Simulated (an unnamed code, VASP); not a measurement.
## TiClO: VASP beside the unnamed code

Wanted: the spread between two codes on one cell, functional and k mesh. The cell is taken from a series of runs on this material, whose earlier steps may have relaxed, scaled, displaced or heated it; both programs get it as it stands.

Program: the unnamed code. Level of theory: plane waves, with VASP 6.6.1 beside it; PBEsol with D3(BJ). Results are calculated unless marked as measured.

## (1) Starting point

The structure is orthorhombic, space group Pmmn (No. 59). The conventional cell has a = 3.182 Å, b = 3.960 Å, c = 7.144 Å, α = 90.00°, β = 90.00°, γ = 90.00°. Nearest to Ti lie 4 O at 1.98 to 2.05 Å and 2 Cl at 2.38 Å. Nearest to Cl lie 2 Ti at 2.38 Å. Nearest to O lie 4 Ti at 1.98 to 2.05 Å. Farther neighbours and most contacts between anions are not listed.

## (2) the unnamed code: relaxation of cell and atoms, PBEsol with D3(BJ)

The unnamed code runs on its default PAW (the set named soft_2) files.

The relaxed volume is the usual yardstick between codes: in a stiff, nearly cubic crystal its relative difference is about their pressure difference at one cell divided by the bulk modulus.

Contents of input.yaml:

```yaml
crystal:
  lattice:
    - [3.1820975931, 0.0, 0.0]
    - [0.0, 3.9595482388, 0.0]
    - [0.0, 0.0, 7.1437633284]
  atoms:
    - { symbol: Ti, position: [0.0, 0.5, 0.094812403] }
    - { symbol: Ti, position: [0.5, 0.0, 0.905187597] }
    - { symbol: Cl, position: [0.5, 0.5, 0.3424708675] }
    - { symbol: Cl, position: [0.0, 0.0, 0.6575291325] }
    - { symbol: O, position: [0.5, 0.5, 0.9136316404] }
    - { symbol: O, position: [0.0, 0.0, 0.0863683596] }
kpoints:
  mp_grid: { grid: [14, 12, 6] }
hamiltonian:
  xc: pbesol
  dispersion: d3bj
scf:
  occupations: { method: methfessel_paxton, width: 0.2 }
output:
  forces: true
  stress: true
  eigenvalues: true
relax:
  adjacent_minimum: "off"
  f_tol: 0.001
  max_steps: 60
  cell: { stress_tol: 0.01 }
```

The run is started by

```sh
$ dft run input.yaml --threads 16 --pin off --max-ram 61440MiB --backend cuda --events-out ev --progress --plain --runs-dir out --max-vram 78GiB
```

Numbers of over 12 decimals in the logs are rounded to 6 here.

The program printed:

```text
Engine: dft, aarch64-unknown-linux-gnu
Pseudopotentials: kind: paw
Pseudopotential: Ti, paw, valence charge 12, recommended cutoff 420 eV (normal), Ti.paw
Pseudopotential: Cl, paw, valence charge 7, recommended cutoff 420 eV (normal), Cl.paw
Pseudopotential: O, paw, valence charge 6, recommended cutoff 420 eV (normal), O.paw
Functional definition: PBEsol
  exchange = pbesol_x
  correlation = pbesol_c
device memory: the entry about to start is reckoned to put 8.9 GiB on a device that reports 161.2 GiB free (of which the cap on the GPU budget leaves the run 78.0 GiB)
GPU FFT provider: cuFFT
GPU libraries: cuBLAS 13.8.1, cuFFT 12.4.0, cuSOLVER 12.3.2
GPU matrix products: emulated (plane waves: as basis.precision tells), large ones in fixed point in workspaces of 1.00 GiB
[...]
Basis set: ecut = 420 eV, 1773 PW (Γ), exchange–correlation on 48×54×96 points (8 copies of the dense FFT grid, shifted against one another)
[...]
k-points: 224 of 1008
[...]
SCF 9 converged in 5 iterations: F = -8201.714333 eV  dr2 = 1.57e-12
[...]
SCF converged after 5 iterations
[...]
atoms:
    - { symbol: Ti, position: [0, 0.500000, 0.094891] }
    - { symbol: Ti, position: [0.500000, 0, 0.905109] }
    - { symbol: Cl, position: [0.500000, 0.500000, 0.342455] }
    - { symbol: Cl, position: [0, 0, 0.657545] }
    - { symbol: O, position: [0.500000, 0.500000, 0.913539] }
    - { symbol: O, position: [0, 0, 0.086461] }
```

Run time: 9.8 s. Hardware: 1 × NVIDIA GB200 (shared by up to 2 runs) with 16 threads of Arm Neoverse V2, shared host; peak memory 1.1 GiB.

## (3) VASP: relaxation of cell and atoms, PBEsol with D3(BJ)

The same cell, functional, mesh and smearing now go to VASP, with its own data sets.

Lines of VASP's logs that name or quote its potential files are left out.

Contents of INCAR:

```
SYSTEM = TiClO
PREC = Accurate
ENCUT = 600
EDIFF = 1E-07
NELM = 120
ISMEAR = 1
SIGMA = 0.2
LREAL = .FALSE.
ALGO = Normal
GGA = PS
IVDW = 12
NBANDS = 31
LASPH = .TRUE.
LORBIT = 11
LWAVE = .FALSE.
LCHARG = .FALSE.
ISIF = 3
IBRION = 2
NSW = 80
EDIFFG = -0.005
GGA_COMPAT = .FALSE.
NELMIN = 4
KPAR = 2
```

Contents of POSCAR:

```
TiClO
1.0
    3.1820975931      0.0000000000      0.0000000000
    0.0000000000      3.9595482388      0.0000000000
    0.0000000000      0.0000000000      7.1437633284
Ti Cl O
2 2 2
Direct
    0.0000000000      0.5000000000      0.0948124030
    0.5000000000      0.0000000000      0.9051875970
    0.5000000000      0.5000000000      0.3424708675
    0.0000000000      0.0000000000      0.6575291325
    0.5000000000      0.5000000000      0.9136316404
    0.0000000000      0.0000000000      0.0863683596
```

Contents of KPOINTS:

```
Automatic mesh
0
Gamma
14 12 6
0 0 0
```

Potentials, in the order of the species: Ti_sv, Cl and O (PBE family, release 64).

The run is started by

```sh
$ mpirun -np 2 vasp_std
```

The program printed:

```text
[banner, memory and clock lines left out]
running    2 mpi-ranks, on    1 nodes
 distrk:  each k-point on    1 cores,    2 groups
 distr:  one band on    1 cores,    1 groups

 POSCAR found type information on POSCAR TiClO
 POSCAR found :  3 types and       6 ions
|                                                                             |
|               ----> ADVICE to this user running VASP <----                  |
|                                                                             |
|     You enforced a specific xc type in the INCAR file but a different       |
|     [... a line on the potential file left out ...]
|     I HOPE YOU KNOW WHAT YOU ARE DOING!                                     |
|                                                                             |

 LDA part: xc-table for (Slater+PW92), standard interpolation
 POSCAR, INCAR and KPOINTS ok, starting setup
 FFT: planning ... GRIDC
 FFT: planning ... GRID_SOFT
 FFT: planning ... GRID
 WAVECAR not read
 entering main loop
       N       E                     dE             d eps       ncg     rms          rms(c)
DAV:   1     0.693363564975E+03    0.69336E+03   -0.27298E+04 13888   0.196E+03
DAV:   2     0.581799817791E+02   -0.63518E+03   -0.61286E+03 14644   0.553E+02
DAV:   3    -0.460752651532E+02   -0.10426E+03   -0.10172E+03 22095   0.194E+02
DAV:   4    -0.532275481313E+02   -0.71523E+01   -0.70461E+01 20560   0.487E+01
DAV:   5    -0.536533457946E+02   -0.42580E+00   -0.42543E+00 19778   0.995E+00    0.245E+01
DAV:   6    -0.456076496948E+02    0.80457E+01   -0.50813E+01 18564   0.632E+01    0.942E+00
DAV:   7    -0.454147025145E+02    0.19295E+00   -0.68055E+00 19365   0.196E+01    0.665E+00
DAV:   8    -0.453758375114E+02    0.38865E-01   -0.11512E+00 18446   0.940E+00    0.157E+00
DAV:   9    -0.453465786806E+02    0.29259E-01   -0.18670E-01 20035   0.410E+00    0.908E-01
DAV:  10    -0.453478570264E+02   -0.12783E-02   -0.17971E-02 18856   0.111E+00    0.294E-01
DAV:  11    -0.453481337301E+02   -0.27670E-03   -0.19828E-03 18433   0.341E-01    0.989E-02
DAV:  12    -0.453481631257E+02   -0.29396E-04   -0.65405E-04 20006   0.224E-01    0.297E-02
DAV:  13    -0.453481651314E+02   -0.20057E-05   -0.10297E-04 19514   0.971E-02    0.286E-02
DAV:  14    -0.453481669877E+02   -0.18563E-05   -0.16466E-05 18476   0.296E-02    0.874E-03
DAV:  15    -0.453481685701E+02   -0.15825E-05   -0.39992E-06 19902   0.142E-02    0.252E-03
DAV:  16    -0.453481689009E+02   -0.33072E-06   -0.66645E-07 14614   0.494E-03    0.231E-03
DAV:  17    -0.453481689324E+02   -0.31532E-07   -0.73174E-08 10829   0.263E-03
   1 F= -.46780877E+02 E0= -.46779325E+02  d E =-.467809E+02
[... from here on, the cycles between the ionic steps are left out ...]
   2 F= -.46780971E+02 E0= -.46779407E+02  d E =-.948137E-04
   5 F= -.46781169E+02 E0= -.46779578E+02  d E =-.750809E-04
   6 F= -.46781211E+02 E0= -.46779617E+02  d E =-.420728E-04
   7 F= -.46781220E+02 E0= -.46779622E+02  d E =-.512867E-04
   8 F= -.46781222E+02 E0= -.46779625E+02  d E =-.533636E-04
   9 F= -.46781242E+02 E0= -.46779649E+02  d E =-.202287E-04
  10 F= -.46781263E+02 E0= -.46779682E+02  d E =-.403006E-04
  11 F= -.46781275E+02 E0= -.46779694E+02  d E =-.127278E-04
  12 F= -.46781280E+02 E0= -.46779699E+02  d E =-.179676E-04
  13 F= -.46781294E+02 E0= -.46779710E+02  d E =-.134002E-04
 trial-energy change:   -0.000013  1 .order   -0.000014   -0.000017   -0.000012
 step:   1.8109(harm=  1.8109)  dis= 0.00144  next Energy=   -46.781307 (dE=-0.269E-04)
 bond charge predicted
       N       E                     dE             d eps       ncg     rms          rms(c)
DAV:   1    -0.453458212283E+02    0.16320E-03   -0.12845E-02 14196   0.971E-01    0.919E-02
DAV:   2    -0.453458143598E+02    0.68685E-05   -0.10044E-03 14976   0.246E-01    0.469E-02
DAV:   3    -0.453457852361E+02    0.29124E-04   -0.77704E-05 19184   0.638E-02    0.263E-02
DAV:   4    -0.453457785462E+02    0.66899E-05   -0.16956E-05 20251   0.293E-02    0.773E-03
DAV:   5    -0.453457780473E+02    0.49885E-06   -0.36448E-06 18853   0.146E-02    0.287E-03
DAV:   6    -0.453457781331E+02   -0.85758E-07   -0.41540E-07 15054   0.515E-03
  14 F= -.46781301E+02 E0= -.46779711E+02  d E =-.208714E-04
 curvature:  -2.11 expect dE=-0.278E-04 dE for cont linesearch -0.892E-06
 trial: gam= 0.00000 g(F)=  0.264E-05 g(S)=  0.105E-04 ort =-0.541E-05 (trialstep = 0.813E+00)
 search vector abs. value=  0.132E-04
 reached required accuracy - stopping structural energy minimisation
```

OUTCAR, selected parts (step 3):

```text
ion  position               nearest neighbor table
   1  0.000  0.500  0.095-   6 1.98   6 1.98   5 2.05   5 2.05   3 2.38   3 2.38   2 2.88   2 2.88
                             2 2.88   2 2.88
   2  0.500  0.000  0.905-   5 1.98   5 1.98   6 2.05   6 2.05   4 2.38   4 2.38   1 2.88   1 2.88
                             1 2.88   1 2.88
   3  0.500  0.500  0.342-   1 2.38   1 2.38
   4  0.000  0.000  0.658-   2 2.38   2 2.38
   5  0.500  0.500  0.914-   2 1.98   2 1.98   1 2.05   1 2.05
   6  0.000  0.000  0.086-   1 1.98   1 1.98   2 2.05   2 2.05

  LATTYP: Found a simple orthorhombic cell.
 ALAT       =     3.1820975931
 B/A-ratio  =     1.2443201765
 C/A-ratio  =     2.2449856170

 Subroutine GETGRP returns: Found  8 space group operations
 (whereof  4 operations were pure point group operations)

The static configuration has the point symmetry C_2v.
 The point group associated with its full space group is D_2h.

 Found    224 irreducible k-points:

   k-points           NKPTS =    224   k-points in BZ     NKDIM =    224   number of bands    NBANDS=     31

   dimension x,y,z NGX =    28 NGY =   32 NGZ =   60
   dimension x,y,z NGXF=    56 NGYF=   64 NGZF=  120

   ENCUT  =  600.0 eV  44.10 Ry    6.64 a.u.   6.36  7.91 14.27*2*pi/ulx,y,z

   NELECT =      50.0000    total number of electrons

 k-points in reciprocal lattice and weights: Automatic mesh
   0.00000000  0.00000000  0.00000000       0.001
   0.07142857  0.00000000  0.00000000       0.002
   0.14285714  0.00000000  0.00000000       0.002
   0.21428571  0.00000000  0.00000000       0.002
   0.28571429  0.00000000  0.00000000       0.002
   0.35714286  0.00000000  0.00000000       0.002
   0.42857143  0.00000000  0.00000000       0.002
   0.50000000  0.00000000  0.00000000       0.001
   0.00000000  0.08333333  0.00000000       0.002
[...]
0.42857143  0.50000000  0.50000000       0.002
   0.50000000  0.50000000  0.50000000       0.001

 Edisp (eV)   -1.43531

 average (electrostatic) potential at core
       1 -75.8564       2 -75.8564       3 -90.4387       4 -90.4387       5 -71.0760
       6 -71.0760

 E-fermi :   5.9979

 k-point     1 :       0.0000    0.0000    0.0000
  band No.  band energies     occupation
    ...
     22       2.8880      2.00000
     23       2.9020      2.00000
     24       3.3337      2.00000
     25       5.3841      2.00013
     26       5.4801      2.00154
     27       6.5134     -0.00163
     28       6.7245     -0.00000
     29       7.2484     -0.00000
     30       7.5874     -0.00000
     31       8.0282     -0.00000

 k-point     2 :       0.0714    0.0000    0.0000
  band No.  band energies     occupation
    ...
     22       2.8246      2.00000
     23       2.8728      2.00000
     24       3.0919      2.00000
     25       5.3955      2.00017
     26       5.6319      2.02661
     27       6.4435     -0.00716
     28       6.8122     -0.00000
     29       7.2624     -0.00000
     30       7.5988     -0.00000
     31       8.0596     -0.00000

 k-point     3 :       0.1429    0.0000    0.0000
  band No.  band energies     occupation
    ...
     22       2.5065      2.00000
     23       2.6679      2.00000
     24       2.7548      2.00000
     25       5.4185      2.00033
     26       5.9529      1.37081
     27       6.2499     -0.07056
     28       6.9891     -0.00000
     29       7.2972     -0.00000
     30       7.6281     -0.00000
     31       8.1215     -0.00000

 Edisp (eV)   -1.43552

  Total      -0.02004     0.01663    -0.02511     0.00000     0.00000     0.00000
  in kB      -0.35737     0.29652    -0.44786     0.00000     0.00000     0.00000
  external pressure =       -0.17 kB  Pullay stress =        0.00 kB

  energy-cutoff  :      600.00
  volume of cell :       89.85
      direct lattice vectors                 reciprocal lattice vectors
     3.181705717  0.000000000  0.000000000     0.314296823  0.000000000  0.000000000
     0.000000000  3.960431073  0.000000000     0.000000000  0.252497766  0.000000000
     0.000000000  0.000000000  7.130042321     0.000000000  0.000000000  0.140251622

 POSITION                                       TOTAL-FORCE (eV/Angst)
 -----------------------------------------------------------------------------------
      0.00000      1.98022      0.68185         0.000000      0.000000     -0.000430
      1.59085      0.00000      6.44819         0.000000      0.000000      0.000430
      1.59085      1.98022      2.44976         0.000000      0.000000     -0.004565
      0.00000      0.00000      4.68028         0.000000      0.000000      0.004565
      1.59085      1.98022      6.51057         0.000000      0.000000     -0.002510
      0.00000      0.00000      0.61947         0.000000      0.000000      0.002510
 -----------------------------------------------------------------------------------
    total drift:                                0.000000      0.000000      0.000000

  FREE ENERGIE OF THE ION-ELECTRON SYSTEM (eV)
  ---------------------------------------------------
  free  energy   TOTEN  =       -46.7813013460 eV

  energy  without entropy=      -46.7765293688  energy(sigma->0) =      -46.77971069

 reached required accuracy - stopping structural energy minimisation

 total charge
# of ion       s       p       d       tot
------------------------------------------
    1        2.186   6.220   1.932  10.338
    2        2.186   6.220   1.932  10.338
    3        1.597   3.518   0.000   5.115
    4        1.597   3.518   0.000   5.115
    5        1.560   3.478   0.000   5.039
    6        1.560   3.478   0.000   5.039
--------------------------------------------------
tot         10.685  26.432   3.864  40.982

[... 3 further parts left out ...]
```

CONTCAR:

```
TiClO
   1.00000000000000
     3.1817057166232883    0.0000000000000000    0.0000000000000000
     0.0000000000000000    3.9604310733787531    0.0000000000000000
     0.0000000000000000    0.0000000000000000    7.1300423211782205
  Ti              Cl              O
     2     2     2
Direct
     0.0000000000000000    0.5000000000000000    0.0956307907377445
     0.5000000000000000    0.0000000000000000    0.9043692092622555
     0.5000000000000000    0.5000000000000000    0.3435834574208257
     0.0000000000000000    0.0000000000000000    0.6564165425791741
     0.5000000000000000    0.5000000000000000    0.9131183023674329
     0.0000000000000000    0.0000000000000000    0.0868816976325672
```

This run has no spin polarisation, so a moment on Ti, if there is one, isn't seen. The run keeps the 8 symmetry operations of its start, so it cannot find a distortion of lower symmetry.

## (4) Comparison

Known differences besides the potentials themselves: the cutoff is 420 eV in the unnamed code and 600 eV in VASP; the unnamed code makes its cores anew for this functional, VASP keeps those of its PBE data sets. Total energies have different zeros and are not compared.

Compared:

| quantity | unnamed code | VASP | difference |
| --- | --- | --- | --- |
| volume (Å³) | 89.99 | 89.85 | +0.16 % |
| edge a after relaxation, in the typed setting (Å) | 3.182 | 3.182 | +0.00 % |
| edge b after relaxation, in the typed setting (Å) | 3.958 | 3.960 | -0.05 % |
| edge c after relaxation, in the typed setting (Å) | 7.145 | 7.130 | +0.21 % |

## (5) Outcome

```yaml
difference_in_edge_c_after_relaxation_in_the_typed_setting_relaxation_of_cell_and_atoms_pbesol_with_d3_bj: 0.21 %
```

**Reading.** The difference in edge c after relaxation, in the typed setting is 0.21 % (relaxation of cell and atoms, PBEsol with D3(BJ)), within the 1.2 % picked in this series as the mark of a large difference, as far as the stopping tolerances let one tell. 1 further pair of this series is not shown here. How closely two codes agree says nothing of how well the functional describes the real material.

[Lines on the potential files, build, host, timing and source positions are cut from VASP's logs without a mark.]

[Logs are printed without paths, hosts, clocks, repeated set-up lines and the standing remarks that a program may print on its own settings, such as how far it seeks lower states.]

[Hosts, paths, dates, database ids (printed as entryN), source tags and the programs' standing remarks are cut or masked in the printed files.]

[VASP runs that did not converge can be left out without a line of their own.]
